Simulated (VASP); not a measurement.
# AlRh (Pm-3m) in VASP: single point with PBEsol

Aim: the single point of AlRh with PBEsol.

All numbers are computed with VASP 6.6.1; they aren't measurements. Logs are shortened: lines on timing, memory, paths and dates and some standing lists are left out, and cuts for length are marked.

### 1 The cell of the first run

It takes space group Pm-3m (No. 221, cubic). The conventional cell has a = 2.977 Å, b = 2.977 Å, c = 2.977 Å, α = 90.00°, β = 90.00°, γ = 90.00°. Al (site symmetry m-3m) has 8 Rh at 2.58 Å and 6 Al at 2.98 Å within 3.4 Å. Rh (site symmetry m-3m) has 8 Al at 2.58 Å and 6 Rh at 2.98 Å within 3.4 Å.

### 2 Single point, PBEsol

File INCAR:

```
SYSTEM = AlRh
ALGO = Normal
EDIFF = 1E-6
ENCUT = 500
GGA = PS
GGA_COMPAT = .False.
ISIF = 2
ISMEAR = -1
LASPH = .True.
LCHARG = .False.
LREAL = .False.
LWAVE = .False.
NBANDS = 16
NELM = 120
PREC = Accurate
SIGMA = 0.15
```

File KPOINTS:

```
k-points
0
Gamma
  8 8 8
  0 0 0
```

File POSCAR:

```
AlRh
1.0
    2.9773200000      0.0000000000      0.0000000000
    0.0000000000      2.9773200000      0.0000000000
    0.0000000000      0.0000000000      2.9773200000
Al Rh
1 1
Direct
    0.0000000000      0.0000000000      0.0000000000
    0.5000000000      0.5000000000      0.5000000000
```

Potentials or basis: VASP PAW PBE potentials, release 64 (Al, Rh_pv).

Run with:

```
cat potpaw_PBE.64/Al/POTCAR potpaw_PBE.64/Rh_pv/POTCAR > POTCAR
mpirun -np 1 vasp_std > vasp.out
```

OUTCAR:

```text
SYSTEM = AlRh
   EDIFF = 1E-6
   ENCUT = 500
   GGA = PS
   ISIF = 2
   ISMEAR = -1
   LASPH = .True.
   LREAL = .False.
   NELM = 120
   PREC = Accurate

 ion  position               nearest neighbor table
   1  0.000  0.000  0.000-   2 2.58   2 2.58   2 2.58   2 2.58   2 2.58   2 2.58   2 2.58   2 2.58

   2  0.500  0.500  0.500-   1 2.58   1 2.58   1 2.58   1 2.58   1 2.58   1 2.58   1 2.58   1 2.58

  LATTYP: Found a simple cubic cell.
 ALAT       =     2.9773200000

  Lattice vectors:

 A1 = (   2.9773200000,   0.0000000000,   0.0000000000)
 A2 = (   0.0000000000,   2.9773200000,   0.0000000000)
 A3 = (   0.0000000000,   0.0000000000,   2.9773200000)

Analysis of symmetry for initial positions (statically):
=====================================================================
 Subroutine PRICEL returns:
 Original cell was already a primitive cell.

 Routine SETGRP: Setting up the symmetry group for a
 simple cubic supercell.

 Subroutine GETGRP returns: Found 48 space group operations
 (whereof 48 operations were pure point group operations)
 out of a pool of 48 trial point group operations.

The static configuration has the point symmetry O_h .

Analysis of symmetry for dynamics (positions and initial velocities):
=====================================================================
 Subroutine PRICEL returns:
 Original cell was already a primitive cell.

 Routine SETGRP: Setting up the symmetry group for a
 simple cubic supercell.

 Subroutine GETGRP returns: Found 48 space group operations
 (whereof 48 operations were pure point group operations)
 out of a pool of 48 trial point group operations.

The dynamic configuration has the point symmetry O_h .

 Subroutine INISYM returns: Found 48 space group operations
 (whereof 48 operations are pure point group operations),
 and found     1 'primitive' translations

----------------------------------------------------------------------------------------

                                     Primitive cell

  volume of cell :      26.3923

  direct lattice vectors                    reciprocal lattice vectors
     2.977320000  0.000000000  0.000000000     0.335872530  0.000000000  0.000000000
     0.000000000  2.977320000  0.000000000     0.000000000  0.335872530  0.000000000
     0.000000000  0.000000000  2.977320000     0.000000000  0.000000000  0.335872530

  length of vectors
     2.977320000  2.977320000  2.977320000     0.335872530  0.335872530  0.335872530

  position of ions in fractional coordinates (direct lattice)
     0.000000000  0.000000000  0.000000000
     0.500000000  0.500000000  0.500000000

[... 77 lines left out ...]
   LREAL  =      F    real-space projection
   EDIFFG = 0.1E-04   stopping-criterion for IOM
   NSW    =      0    number of steps for IOM
   IBRION =     -1    ionic relax: 0-MD 1-quasi-New 2-CG
   NFREE  =      0    steps in history (QN), initial steepest desc. (CG)
   ISIF   =      2    stress and relaxation
   ISYM   =      2    0-nonsym 1-usesym 2-fastsym
   POTIM  = 0.5000    time-step for ionic-motion
   TEBEG  =    0.0;   TEEND  =   0.0 temperature during run
   PSTRESS=    0.0 pullay stress
   NELECT =      18.0000    total number of electrons
   NUPDOWN=      -1.0000    fix difference up-down
   EMIN   =  10.00;   EMAX   =-10.00  energy-range for DOS
   EFERMI =   0.00;   METHOD = LEGACY
   ISMEAR =    -1;   SIGMA  =   0.15  broadening in eV -4-tet -1-fermi 0-gaus
   EFERMI_NEDOS =   21; number of points for ismear=-14 and -15
   IALGO  =     38    algorithm
   IMIX   =      4    mixing-type and parameters
     AMIX     =   0.40;   BMIX     =  1.00
     AMIX_MAG =   1.60;   BMIX_MAG =  1.00
  volume/ion in A,a.u.               =      13.20        89.05
  Fermi-wavevector in a.u.,A,eV,Ry     =   1.441032  2.723155 28.253476  2.076572
  Thomas-Fermi vector in A             =   2.559709
   LORBIT       =      0    0 simple, 1 ext, 2 COOP (PROOUT), +10 PAW based schemes
   GGA     = PS    functional components
   LHFCALC =     F    Hartree Fock is set to
   AEXX    =    0.0000 exact exchange contribution
   IVDW    =     0    specifies the selected vdW correction
   LEPSILON=     F    determine dielectric tensor
   LRPA    =     F    only Hartree local field effects (RPA)
 non-spin polarized calculation
  energy-cutoff  :      500.00
  volume of cell :       26.39
 maximum number of plane-waves:       691
 NGX is ok and might be reduce to    24
   NGX = 11   NGY = 11   NGZ = 11

 number of electron      17.9999996 magnetization

 Free energy of the ion-electron system (eV)
  ---------------------------------------------------
  ext. energy  EPLUGINS =         0.00000000
  ---------------------------------------------------
  free energy    TOTEN  =       -14.42783825 eV

  energy without entropy =      -14.37787145  energy(sigma->0) =      -14.40285485

 E-fermi :  11.5383     XC(G=0): -12.7654

 val. band max:       11.3979563014   @ k =   0.5000   0.3750   0.0000
 cond. band min:      11.5731613240   @ k =   0.5000   0.3750   0.2500
 fundamental gap:      0.1752050226
 Fermi energy:        11.5383273098

 k-point     1 :       0.0000    0.0000    0.0000
  band No.  band energies     occupation
      1     -35.1153      2.00000
      2     -35.1153      2.00000
      3     -35.1153      2.00000
      4       0.6897      2.00000
      5       6.5720      2.00000
      6       6.5720      2.00000
[... 433 lines left out ...]
      3     -35.1128      2.00000
      4       4.5928      2.00000
      5       6.7972      2.00000
      6       7.5004      2.00000
[... 8 lines left out ...]
     15      23.8600      0.00000
     16      27.3391      0.00000

 [... further k-points ...]

------------------------ aborting loop because EDIFF is reached ----------------------------------------

  FORCE on cell =-STRESS in cart. coord.  units (eV):
  Direction    XX          YY          ZZ          XY          YZ          ZX
  --------------------------------------------------------------------------------------
  -------------------------------------------------------------------------------------
  Total       -0.1002967     -0.1002967     -0.1002967      0.0000000      0.0000000     -0.0000000
  in kB       -6.0886463     -6.0886463     -6.0886463      0.0000000      0.0000000     -0.0000000
  external PRESSURE =      -6.0886463 kB  Pullay stress =       0.0000000 kB

 VOLUME and BASIS-vectors are now :
 -----------------------------------------------------------------------------
  energy-cutoff  :      500.00
  volume of cell :       26.39
      direct lattice vectors                 reciprocal lattice vectors
     2.977320000  0.000000000  0.000000000     0.335872530  0.000000000  0.000000000
     0.000000000  2.977320000  0.000000000     0.000000000  0.335872530  0.000000000
     0.000000000  0.000000000  2.977320000     0.000000000  0.000000000  0.335872530

 POSITION                                       TOTAL-FORCE (eV/Angst)
 -----------------------------------------------------------------------------------
      0.00000      0.00000      0.00000         0.000000      0.000000      0.000000
      1.48866      1.48866      1.48866         0.000000      0.000000      0.000000
 -----------------------------------------------------------------------------------
    total drift:                                0.000000     -0.000000     -0.000000

  FREE ENERGIE OF THE ION-ELECTRON SYSTEM (eV)
  ---------------------------------------------------
  free  energy   TOTEN  =       -14.4278382458 eV

  energy  without entropy=      -14.3778714533  energy(sigma->0) =      -14.40285485
```

It took 16 s on 1 thread of AMD EPYC 7R43 (Zen 3), shared host; peak memory 0.11 GiB.

What came out:

```yaml
Free_energy: -14.4278 eV
Pressure: -0.6 GPa
Band_gap_on_the_k_mesh: zero (band 9 reaches 13.53 eV, above the bottom of band 10 at 11.03 eV)
```

Levels at points of the mesh, in eV from the Fermi level:
```csv
k point,band 7,band 8,band 9,band 10,band 11,band 12
"(0.00, 0.00, 0.00)",-1.68,-1.68,-1.68,5.05,5.05,5.05
"(0.50, 0.00, 0.00)",-3.19,-3.19,-1.47,0.32,6.67,9.96
"(0.50, 0.50, 0.00)",-2.83,-2.54,-2.54,-0.51,3.47,4.45
"(0.50, 0.50, 0.50)",-0.43,-0.43,1.80,2.84,2.84,2.84
```

Caveat: the PAW data sets were made with another functional, which shifts forces and pressure a little.
